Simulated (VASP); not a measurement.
# BiPbIO2: what each functional gives, and what it costs, part 3 of 4

Aim: the band gap of BiPbIO2 at many levels of theory on one cell, with the cost of each. LASPH is on for some levels and off for others; the table marks which. The start is a computed cell from the Materials Project.

VASP 6.6.1, plane waves and PAW; the level of theory is named at each step.

Still holding for the runs below: Spin-orbit coupling is off here; with elements this heavy it splits and shifts levels by tenths of an eV or more.

So far, least gap on mesh and path (eV): step 2 (bands, level LDA) 1.65; step 3 (bands, level PBEsol) 1.67; step 4 (bands, level r2SCAN) 2.11.

**5. Bands with TB-mBJ**

This step: TB-mBJ; plane waves and PAW (Bi_d, Pb_d, I, O) (VASP 6.6.1).

TB-mBJ is a local potential fitted to gaps: it costs far less than a hybrid but gives no energy.

Contents of INCAR:

```
SYSTEM = BiPbIO2
PREC = Accurate
ENCUT = 520
EDIFF = 1E-06
NELM = 150
ISMEAR = 0
SIGMA = 0.02
LREAL = .FALSE.
ALGO = Normal
METAGGA = MBJ
LASPH = .TRUE.
NBANDS = 39
LORBIT = 11
LWAVE = .FALSE.
LCHARG = .FALSE.
KPAR = 8
```

Contents of POSCAR:

```
BiPbIO2
1.0
   -2.0367310000      2.0367310000      6.9416400000
    2.0367310000     -2.0367310000      6.9416400000
    2.0367310000      2.0367310000     -6.9416400000
Bi Pb I O
1 1 1 2
Direct
    0.3342220000      0.3342220000      0.0000000000
    0.6595680000      0.6595680000      0.0000000000
    0.9933470000      0.9933470000      0.0000000000
    0.7564310000      0.2564310000      0.5000000000
    0.2564310000      0.7564310000      0.5000000000
```

Contents of KPOINTS:

```
Automatic mesh
0
Gamma
5 5 5
0 0 0
```

Contents of KPOINTS_OPT:

```
Line mode
16
Line-mode
Reciprocal
  0.00000000   0.00000000   0.00000000 GAMMA
 -0.50000000   0.50000000   0.00000000 X

 -0.50000000   0.50000000   0.00000000 X
 -0.50000000   0.50000000  -0.04304405 Y

 -0.50000000   0.50000000  -0.04304405 Y
 -0.27152203   0.27152203  -0.27152203 S

 -0.27152203   0.27152203  -0.27152203 S
  0.00000000   0.00000000   0.00000000 GAMMA

  0.00000000   0.00000000   0.00000000 GAMMA
  0.50000000   0.50000000  -0.50000000 Z

  0.50000000   0.50000000  -0.50000000 Z
  0.27152203   0.72847797  -0.72847797 S1

  0.27152203   0.72847797  -0.72847797 S1
  0.00000000   0.50000000  -0.50000000 N

  0.00000000   0.50000000  -0.50000000 N
 -0.25000000   0.75000000  -0.25000000 P

 -0.25000000   0.75000000  -0.25000000 P
  0.04304405   0.95695595  -0.50000000 Y1

  0.04304405   0.95695595  -0.50000000 Y1
  0.50000000   0.50000000  -0.50000000 Z

 -0.50000000   0.50000000   0.00000000 X
 -0.25000000   0.75000000  -0.25000000 P
```

Potentials, in the order of the species: Bi_d, Pb_d, I and O (PBE family, release 64).

The run is started by

```bash
> mpirun -np 8 vasp_std
```

Output:

```text
[... set-up lines as in an earlier step ...]
 entering main loop
       N       E                     dE             d eps       ncg     rms          rms(c)
DAV:   1     0.325752957542E+04    0.32575E+04   -0.22181E+04  1404   0.135E+03
DAV:   2     0.276185086454E+04   -0.49568E+03   -0.45669E+03  1419   0.396E+02
DAV:   3     0.269013311086E+04   -0.71718E+02   -0.68921E+02  1719   0.157E+02
DAV:   4     0.268647842642E+04   -0.36547E+01   -0.36337E+01  1690   0.374E+01
[...]
DAV: 108     0.269393252021E+04   -0.38858E-05   -0.96472E-11   716   0.829E-05    0.159E-03
DAV: 109     0.269393252765E+04    0.74415E-05   -0.45232E-11   723   0.507E-05    0.158E-03
DAV: 110     0.269393252726E+04   -0.38597E-06   -0.44749E-11   716   0.373E-05
   1 F= 0.26939325E+04 E0= 0.26939325E+04  d E =-.118227E-12
 Start KPOINTS_OPT (optional k-point list driver)
k-point batch [1-18\176]
       N       E                     dE             ncg
DAV:   1     0.473498597791E+04   -0.13349E+05     1411
DAV:   2    -0.412230168233E+04   -0.88573E+04     1428
DAV:   3    -0.540491584061E+04   -0.12826E+04     1732
DAV:   4    -0.546955125178E+04   -0.64635E+02     1760
[...]
DAV:   8    -0.547286697447E+04   -0.48955E-04     2153
DAV:   9    -0.547286697699E+04   -0.25284E-05     1546
DAV:  10    -0.547286697728E+04   -0.28198E-06     1104
[...]
k-point batch [163-176\176]
       N       E                     dE             ncg
DAV:   1     0.761787684745E+04   -0.20062E+05     1092
DAV:   2     0.845566939491E+03   -0.67723E+04     1116
DAV:   3    -0.119550540309E+03   -0.96512E+03     1371
DAV:   4    -0.166048802086E+03   -0.46498E+02     1400
[...]
DAV:   8    -0.168263326578E+03   -0.59814E-04     1744
DAV:   9    -0.168263329113E+03   -0.25349E-05     1193
DAV:  10    -0.168263329359E+03   -0.24551E-06      856
```

The job ended after 22 min (8 MPI ranks of AMD EPYC 7R43, shared host; peak memory 3.7 GiB).

OUTCAR, selected parts (step 5):

```text
  Total     -126.2715625   -126.2715625   -125.0620614      0.0000000      0.0000000      0.0000000
  in kB    -1756.4132777  -1756.4132777  -1739.5893475      0.0000000      0.0000000      0.0000000
  external PRESSURE =   -1750.8053010 kB  Pullay stress =       0.0000000 kB

 POSITION                                       TOTAL-FORCE (eV/Angst)
 -----------------------------------------------------------------------------------
      0.00000      0.00000      4.64010        -0.000000     -0.000000      0.195567
      0.00000      0.00000      9.15697         0.000000      0.000000     -0.748373
      0.00000      0.00000     13.79091         0.000000      0.000000      0.208720
     -0.00000      2.03673      3.56010        -0.000000     -0.000000      0.172043
      2.03673     -0.00000      3.56010        -0.000000     -0.000000      0.172043
 -----------------------------------------------------------------------------------
    total drift:                               -0.000157     -0.000157     -1.675932

  FREE ENERGIE OF THE ION-ELECTRON SYSTEM (eV)
  ---------------------------------------------------
  free  energy   TOTEN  =      2693.9325272644 eV

  energy  without entropy=     2693.9325272644  energy(sigma->0) =     2693.93252726

[... 2 parts as in an earlier step ...]

[... 1 further part left out ...]
[key lines of the parts left out:]
E-fermi :   5.0781
```

This functional is a potential without an energy, so its energies, forces and stress mean nothing and are not read.

The electronic bands at the labelled points (eV, zero at the valence-band top; v1 is the highest filled band, c1 the lowest empty one):

```csv
point,v4,v3,v2,v1,c1,c2,c3,c4
Γ,-1.60,-0.63,-0.63,-0.29,2.54,5.29,5.83,5.84
0.47 of the way,-1.28,-1.22,-0.66,-0.29,3.28,4.67,4.99,5.92
X,-1.76,-1.29,-1.06,-0.88,2.84,4.38,4.90,4.96
0.47 of the way,-1.73,-1.30,-1.07,-0.89,2.86,4.39,4.90,4.96
Y,-1.67,-1.33,-1.12,-0.91,2.95,4.43,4.88,4.98
0.53 of the way,-1.40,-1.26,-1.06,-0.62,4.16,4.60,5.10,5.41
S,-1.58,-0.98,-0.25,-0.13,4.33,4.74,5.62,5.88
0.47 of the way,-1.28,-0.78,-0.41,-0.37,3.84,4.65,5.26,5.65
Γ,-1.60,-0.63,-0.63,-0.29,2.54,5.29,5.83,5.84
0.47 of the way,-1.46,-0.59,-0.59,-0.32,2.63,5.04,5.38,5.39
Z,-1.29,-0.54,-0.54,-0.36,2.71,4.85,5.03,5.04
0.53 of the way,-1.76,-0.80,-0.40,-0.05,3.46,4.81,5.41,6.03
S1,-1.58,-0.98,-0.25,-0.13,4.33,4.74,5.62,5.88
0.47 of the way,-1.44,-1.03,-0.25,-0.16,4.27,4.80,5.59,5.83
N,-1.26,-1.14,-0.25,-0.18,4.24,4.83,5.58,5.79
0.47 of the way,-1.42,-1.25,-1.10,-0.71,3.96,4.29,5.08,5.62
P,-1.70,-1.29,-1.10,-0.88,3.37,3.37,4.91,6.13
0.53 of the way,-1.71,-1.30,-1.09,-0.89,2.98,3.98,4.90,5.42
Y1,-1.68,-1.33,-1.12,-0.91,2.95,4.44,4.88,4.98
0.47 of the way,-1.46,-1.22,-1.10,-0.17,3.77,4.98,5.39,5.91
Z,-1.29,-0.54,-0.54,-0.36,2.71,4.85,5.03,5.04
jump to X,-1.76,-1.29,-1.06,-0.88,2.84,4.38,4.90,4.96
0.53 of the way,-1.73,-1.29,-1.08,-0.88,3.00,3.88,4.91,5.50
P,-1.70,-1.29,-1.10,-0.88,3.37,3.37,4.91,6.13
```

Of the projections kept (Bi, Pb, I, O), the largest for each band there; the rest of the weight can lie on other orbitals:

| point | v4 | v3 | v2 | v1 | c1 | c2 | c3 | c4 |
| --- | --- | --- | --- | --- | --- | --- | --- | --- |
| Γ | I 0.67 | I 0.94 | I 0.94 | O 0.58 | Bi 0.69 | Pb 0.56 | Bi 0.66 | Bi 0.66 |
| X | Pb 0.42 | O 0.96 | I 0.69 | O 0.98 | Bi 0.47 | Bi 0.58 | O 0.38 | Pb 0.53 |
| Y | I 0.40 | O 0.95 | I 0.69 | O 0.98 | Bi 0.46 | Bi 0.58 | Bi 0.38 | Pb 0.55 |
| S | O 0.50 | O 0.53 | I 0.99 | O 0.46 | O 0.36 | Bi 0.58 | Bi 0.71 | Pb 0.31 |
| Γ | I 0.67 | I 0.94 | I 0.94 | O 0.58 | Bi 0.69 | Pb 0.56 | Bi 0.66 | Bi 0.66 |
| Z | I 0.55 | I 0.95 | I 0.95 | O 0.54 | Bi 0.77 | Pb 0.70 | Bi 0.55 | Bi 0.55 |

The gap is 2.54 eV, indirect. Against LDA that is +0.89 eV; this run took 3.9 times the core time.

**6. Bands with BLYP**

This step: BLYP; plane waves and PAW (Bi_d, Pb_d, I, O) (VASP 6.6.1).

BLYP comes from molecular chemistry and underbinds dense solids.

Contents of INCAR:

```
SYSTEM = BiPbIO2
PREC = Accurate
ENCUT = 520
EDIFF = 1E-06
NELM = 100
ISMEAR = 0
SIGMA = 0.02
LREAL = .FALSE.
ALGO = Normal
GGA = B5
ALDAX = 1
AGGAX = 1
AGGAC = 1
ALDAC = 0
NBANDS = 39
LORBIT = 11
LWAVE = .FALSE.
LCHARG = .FALSE.
KPAR = 8
```

POSCAR is that of step 5.

KPOINTS is that of step 5.

KPOINTS_OPT is that of step 5.

The run is started by

```bash
> mpirun -np 8 vasp_std
```

Output:

```text
[banner, memory and clock lines left out]
running    8 mpi-ranks, on    1 nodes
[...]
[... a notice as in an earlier step ...]

 [... a notice as in an earlier step ...]

 LDA part: xc-table for (Slater(with rela. corr.)+VWN5), standard interpolation
 POSCAR, INCAR and KPOINTS ok, starting setup
[...]
entering main loop
       N       E                     dE             d eps       ncg     rms          rms(c)
DAV:   1     0.550642803706E+03    0.55064E+03   -0.22140E+04  1404   0.135E+03
DAV:   2     0.492622154402E+02   -0.50138E+03   -0.46184E+03  1419   0.398E+02
DAV:   3    -0.239995702237E+02   -0.73262E+02   -0.70528E+02  1724   0.160E+02
DAV:   4    -0.276758355248E+02   -0.36763E+01   -0.36570E+01  1664   0.378E+01
[...]
DAV:  12    -0.223339976172E+02   -0.52056E-04   -0.35132E-04  1766   0.106E-01    0.271E-02
DAV:  13    -0.223339965085E+02    0.11087E-05   -0.25941E-05  2163   0.302E-02    0.926E-03
DAV:  14    -0.223339966059E+02   -0.97398E-07   -0.13398E-06  1300   0.848E-03
   1 F= -.22333997E+02 E0= -.22333997E+02  d E =-.201555E-20
 Start KPOINTS_OPT (optional k-point list driver)
k-point batch [1-18\176]
       N       E                     dE             ncg
DAV:   1     0.487046272451E+04   -0.13214E+05     1418
DAV:   2    -0.388181379541E+04   -0.87523E+04     1434
DAV:   3    -0.513455022414E+04   -0.12527E+04     1708
DAV:   4    -0.519779855959E+04   -0.63248E+02     1672
DAV:   5    -0.520046833126E+04   -0.26698E+01     2083
DAV:   6    -0.520052765912E+04   -0.59328E-01     1840
DAV:   7    -0.520052923749E+04   -0.15784E-02     2075
DAV:   8    -0.520052926865E+04   -0.31159E-04     1840
DAV:   9    -0.520052926929E+04   -0.63467E-06     1114
[...]
k-point batch [163-176\176]
       N       E                     dE             ncg
DAV:   1     0.771722821777E+04   -0.19963E+05     1092
DAV:   2     0.103601132696E+04   -0.66812E+04     1116
DAV:   3     0.867096329043E+02   -0.94930E+03     1356
DAV:   4     0.408849484030E+02   -0.45825E+02     1281
DAV:   5     0.388744364663E+02   -0.20105E+01     1656
DAV:   6     0.388230903011E+02   -0.51346E-01     1425
DAV:   7     0.388221521625E+02   -0.93814E-03     1640
DAV:   8     0.388221235170E+02   -0.28645E-04     1386
DAV:   9     0.388221230003E+02   -0.51666E-06      912
```

Run time: 8.2 min. Hardware: 8 MPI ranks; peak memory 3.4 GiB.

Parts of OUTCAR (step 6):

```text
  Total        2.7719608      2.7719608      2.7021118      0.0000000      0.0000000      0.0000000
  in kB       38.5574449     38.5574449     37.5858584      0.0000000      0.0000000      0.0000000
  external PRESSURE =      38.2335827 kB  Pullay stress =       0.0000000 kB

 POSITION                                       TOTAL-FORCE (eV/Angst)
 -----------------------------------------------------------------------------------
      0.00000      0.00000      4.64010        -0.000000     -0.000000      0.124148
      0.00000      0.00000      9.15697         0.000000      0.000000     -0.087275
      0.00000      0.00000     13.79091         0.000000      0.000000     -0.004408
     -0.00000      2.03673      3.56010        -0.000000     -0.000000     -0.016233
      2.03673     -0.00000      3.56010        -0.000000     -0.000000     -0.016233
 -----------------------------------------------------------------------------------
    total drift:                               -0.000000     -0.000000      0.000196

  FREE ENERGIE OF THE ION-ELECTRON SYSTEM (eV)
  ---------------------------------------------------
  free  energy   TOTEN  =       -22.3339966059 eV

  energy  without entropy=      -22.3339966059  energy(sigma->0) =      -22.33399661

[... 2 parts as in an earlier step ...]

[... 1 further part left out ...]
[key lines of the parts left out:]
E-fermi :   5.1744
```

At this level the cell is under a pressure of 3.8 GPa, so at these settings it is away from equilibrium.

The electronic bands at the labelled points (eV, zero at the valence-band top; v1 is the highest filled band, c1 the lowest empty one):

```csv
point,v4,v3,v2,v1,c1,c2,c3,c4
Γ,-1.50,-0.48,-0.48,-0.46,1.83,4.51,5.16,5.16
0.47 of the way,-1.10,-1.06,-0.64,-0.25,2.56,4.08,4.26,5.14
X,-1.63,-1.19,-0.91,-0.65,2.15,3.76,4.29,4.40
0.47 of the way,-1.63,-1.20,-0.93,-0.65,2.18,3.77,4.28,4.40
Y,-1.61,-1.23,-0.99,-0.68,2.28,3.82,4.26,4.41
0.53 of the way,-1.35,-1.11,-0.89,-0.68,3.51,4.00,4.47,4.83
S,-1.58,-0.87,-0.14,-0.03,3.67,4.11,5.01,5.24
0.47 of the way,-1.11,-0.76,-0.37,-0.22,3.19,3.91,4.53,5.00
Γ,-1.50,-0.48,-0.48,-0.46,1.83,4.51,5.16,5.16
0.47 of the way,-1.39,-0.45,-0.42,-0.42,1.91,4.21,4.70,4.70
Z,-1.28,-0.39,-0.35,-0.35,1.92,4.00,4.33,4.33
0.53 of the way,-1.68,-0.72,-0.20,-0.07,2.78,4.11,4.72,5.34
S1,-1.58,-0.87,-0.14,-0.03,3.67,4.11,5.01,5.24
0.47 of the way,-1.44,-0.92,-0.18,-0.03,3.61,4.16,4.98,5.20
N,-1.28,-1.01,-0.20,-0.03,3.58,4.18,4.97,5.17
0.47 of the way,-1.33,-1.13,-0.93,-0.73,3.29,3.66,4.49,5.02
P,-1.91,-1.19,-0.95,-0.65,2.74,2.74,4.30,5.51
0.53 of the way,-1.71,-1.20,-0.95,-0.66,2.32,3.37,4.29,4.83
Y1,-1.61,-1.23,-0.99,-0.68,2.28,3.82,4.26,4.41
0.47 of the way,-1.34,-1.07,-1.03,-0.17,3.07,4.42,4.67,5.26
Z,-1.28,-0.39,-0.35,-0.35,1.92,4.00,4.33,4.33
jump to X,-1.63,-1.19,-0.91,-0.65,2.15,3.76,4.29,4.40
0.53 of the way,-1.74,-1.19,-0.94,-0.65,2.33,3.27,4.29,4.92
P,-1.91,-1.19,-0.95,-0.65,2.74,2.74,4.30,5.51
```

Of the projections kept (Bi, Pb, I, O), the largest for each band there; the rest of the weight can lie on other orbitals:

| point | v4 | v3 | v2 | v1 | c1 | c2 | c3 | c4 |
| --- | --- | --- | --- | --- | --- | --- | --- | --- |
| Γ | I 0.67 | I 0.91 | I 0.91 | O 0.63 | Bi 0.63 | Pb 0.54 | Bi 0.60 | Bi 0.60 |
| X | I 0.63 | O 0.96 | I 0.80 | O 0.98 | Bi 0.45 | Bi 0.51 | O 0.42 | O 0.43 |
| Y | I 0.65 | O 0.95 | I 0.81 | O 0.98 | Bi 0.44 | Bi 0.51 | O 0.42 | Pb 0.42 |
| S | O 0.57 | O 0.50 | O 0.48 | I 0.99 | O 0.43 | Bi 0.55 | Bi 0.70 | Bi 0.29 |
| Γ | I 0.67 | I 0.91 | I 0.91 | O 0.63 | Bi 0.63 | Pb 0.54 | Bi 0.60 | Bi 0.60 |
| Z | I 0.48 | O 0.52 | I 0.93 | I 0.93 | Bi 0.71 | Pb 0.67 | Bi 0.53 | Bi 0.53 |

The gap is 1.83 eV, indirect. Against LDA that is +0.18 eV; this run took 1.4 times the core time.

**7. Bands with AM05**

This step: AM05; plane waves and PAW (Bi_d, Pb_d, I, O) (VASP 6.6.1).

AM05 is built from the electron gas and the surface model, and does well on lattice constants.

Changes to INCAR since step 6:

```diff
@@ -9,7 +9,3 @@
 ALGO = Normal
-GGA = B5
-ALDAX = 1
-AGGAX = 1
-AGGAC = 1
-ALDAC = 0
+GGA = AM
 NBANDS = 39
```

POSCAR is that of step 6.

KPOINTS is that of step 6.

KPOINTS_OPT is that of step 6.

The run is started by

```bash
> mpirun -np 8 vasp_std
```

Output:

```text
[... set-up lines as in an earlier step ...]
 entering main loop
       N       E                     dE             d eps       ncg     rms          rms(c)
DAV:   1     0.540775879732E+03    0.54078E+03   -0.22116E+04  1404   0.135E+03
DAV:   2     0.466106738665E+02   -0.49417E+03   -0.45538E+03  1434   0.397E+02
DAV:   3    -0.250772360911E+02   -0.71688E+02   -0.68924E+02  1726   0.157E+02
DAV:   4    -0.286661224857E+02   -0.35889E+01   -0.35694E+01  1680   0.372E+01
[...]
DAV:  13    -0.248106044692E+02   -0.39731E-05   -0.33605E-05  1995   0.288E-02    0.599E-03
DAV:  14    -0.248106068072E+02   -0.23381E-05   -0.35675E-06  1451   0.111E-02    0.187E-03
DAV:  15    -0.248106068907E+02   -0.83407E-07   -0.19190E-07  1194   0.331E-03
   1 F= -.24810607E+02 E0= -.24810607E+02  d E =-.590072E-18
 Start KPOINTS_OPT (optional k-point list driver)
k-point batch [1-18\176]
       N       E                     dE             ncg
DAV:   1     0.437547702917E+04   -0.13709E+05     1418
DAV:   2    -0.431428153298E+04   -0.86898E+04     1434
DAV:   3    -0.555060143865E+04   -0.12363E+04     1684
DAV:   4    -0.561363643645E+04   -0.63035E+02     1657
DAV:   5    -0.561625298542E+04   -0.26165E+01     2060
DAV:   6    -0.561631493076E+04   -0.61945E-01     1801
DAV:   7    -0.561631729769E+04   -0.23669E-02     2092
DAV:   8    -0.561631732773E+04   -0.30044E-04     1761
DAV:   9    -0.561631732838E+04   -0.65193E-06     1092
[...]
k-point batch [163-176\176]
       N       E                     dE             ncg
DAV:   1     0.733206394015E+04   -0.20348E+05     1092
DAV:   2     0.699790663221E+03   -0.66323E+04     1116
DAV:   3    -0.238089386709E+03   -0.93788E+03     1356
DAV:   4    -0.283261620139E+03   -0.45172E+02     1288
DAV:   5    -0.285205437181E+03   -0.19438E+01     1658
DAV:   6    -0.285246902292E+03   -0.41465E-01     1384
DAV:   7    -0.285248401709E+03   -0.14994E-02     1658
DAV:   8    -0.285248424783E+03   -0.23074E-04     1376
DAV:   9    -0.285248425261E+03   -0.47778E-06      835
```

It took 6.7 min on 8 MPI ranks; peak memory 3.5 GiB.

Parts of OUTCAR (step 7):

```text
  Total       -2.0247325     -2.0247325     -1.4995642      0.0000000      0.0000000      0.0000000
  in kB      -28.1636414    -28.1636414    -20.8586516      0.0000000      0.0000000      0.0000000
  external PRESSURE =     -25.7286448 kB  Pullay stress =       0.0000000 kB

 POSITION                                       TOTAL-FORCE (eV/Angst)
 -----------------------------------------------------------------------------------
      0.00000      0.00000      4.64010         0.000000      0.000000     -0.384908
      0.00000      0.00000      9.15697        -0.000000     -0.000000      0.397948
      0.00000      0.00000     13.79091         0.000000      0.000000     -0.089598
     -0.00000      2.03673      3.56010        -0.000000      0.000000      0.038279
      2.03673     -0.00000      3.56010         0.000000     -0.000000      0.038279
 -----------------------------------------------------------------------------------
    total drift:                               -0.000000     -0.000000      0.000046

  FREE ENERGIE OF THE ION-ELECTRON SYSTEM (eV)
  ---------------------------------------------------
  free  energy   TOTEN  =       -24.8106068907 eV

  energy  without entropy=      -24.8106068907  energy(sigma->0) =      -24.81060689

[... 2 parts as in an earlier step ...]

[... 1 further part left out ...]
[key lines of the parts left out:]
E-fermi :   4.7068
```

At this level the cell is under a tension of 2.6 GPa, so at these settings it is away from equilibrium.

The electronic bands at the labelled points (eV, zero at the valence-band top; v1 is the highest filled band, c1 the lowest empty one):

```
          point     v4     v3     v2     v1    c1    c2    c3    c4
              Γ  -1.50  -0.51  -0.51  -0.47  1.73  4.44  5.13  5.13
0.47 of the way  -1.11  -1.09  -0.66  -0.26  2.48  4.00  4.20  5.06
              X  -1.68  -1.19  -0.94  -0.62  2.04  3.69  4.17  4.32
0.47 of the way  -1.68  -1.20  -0.96  -0.62  2.07  3.71  4.16  4.32
              Y  -1.66  -1.23  -1.03  -0.65  2.17  3.76  4.14  4.33
0.53 of the way  -1.35  -1.14  -0.93  -0.69  3.45  3.94  4.39  4.76
              S  -1.60  -0.88  -0.14  -0.05  3.56  4.08  4.99  5.20
0.47 of the way  -1.13  -0.77  -0.36  -0.25  3.14  3.80  4.42  4.99
              Γ  -1.50  -0.51  -0.51  -0.47  1.73  4.44  5.13  5.13
0.47 of the way  -1.45  -0.46  -0.45  -0.45  1.81  4.11  4.67  4.67
              Z  -1.33  -0.40  -0.38  -0.38  1.82  3.89  4.29  4.29
0.53 of the way  -1.70  -0.74  -0.23  -0.06  2.73  4.00  4.69  5.28
             S1  -1.60  -0.88  -0.14  -0.05  3.56  4.08  4.99  5.20
0.47 of the way  -1.45  -0.93  -0.17  -0.05  3.50  4.13  4.97  5.15
              N  -1.27  -1.03  -0.19  -0.05  3.47  4.15  4.95  5.11
0.47 of the way  -1.34  -1.17  -0.96  -0.74  3.22  3.58  4.42  4.95
              P  -1.92  -1.19  -0.99  -0.62  2.64  2.64  4.18  5.47
0.53 of the way  -1.76  -1.20  -0.98  -0.63  2.21  3.29  4.17  4.77
             Y1  -1.66  -1.23  -1.03  -0.65  2.17  3.76  4.14  4.33
0.47 of the way  -1.40  -1.12  -1.03  -0.17  3.02  4.36  4.60  5.20
              Z  -1.33  -0.40  -0.38  -0.38  1.82  3.89  4.29  4.29
      jump to X  -1.68  -1.19  -0.94  -0.62  2.04  3.69  4.17  4.32
0.53 of the way  -1.80  -1.19  -0.97  -0.62  2.22  3.19  4.17  4.85
              P  -1.92  -1.19  -0.99  -0.62  2.64  2.64  4.18  5.47
```

Of the projections kept (Bi, Pb, I, O), the largest for each band there; the rest of the weight can lie on other orbitals:

```
point      v4      v3      v2      v1       c1       c2       c3       c4
    Γ  O 0.88  I 0.90  I 0.90  O 0.65  Bi 0.61  Pb 0.51  Bi 0.60  Bi 0.60
    X  I 0.61  O 0.96  I 0.77  O 0.98  Bi 0.44  Bi 0.50   O 0.42   O 0.44
    Y  I 0.63  O 0.95  I 0.78  O 0.98  Bi 0.43  Bi 0.50   O 0.42   O 0.43
    S  O 0.56  O 0.52  O 0.49  I 0.99   O 0.44  Bi 0.54  Bi 0.69  Bi 0.29
    Γ  O 0.88  I 0.90  I 0.90  O 0.65  Bi 0.61  Pb 0.51  Bi 0.60  Bi 0.60
    Z  I 0.49  O 0.53  I 0.93  I 0.93  Bi 0.69  Pb 0.64  Bi 0.52  Bi 0.52
```

The gap is 1.73 eV, indirect. Against LDA that is +0.07 eV; the cost is about the same.

(Continued in part 4 of 4.)

[Lines on the potential files, build, host, timing and source positions are cut from VASP's logs without a mark.]

[Logs are printed without paths, hosts, clocks, repeated set-up lines and the standing remarks that a program may print on its own settings, such as how far it seeks lower states.]

[Hosts, paths, dates, database ids (printed as entryN), source tags and the programs' standing remarks are cut or masked in the printed files.]

[A measured line is paired with the nearest computed mode of its activity, which favours agreement.]

[In band tables of VASP the shares of atoms and orbitals are scaled to a sum of 1 inside the atoms' spheres.]
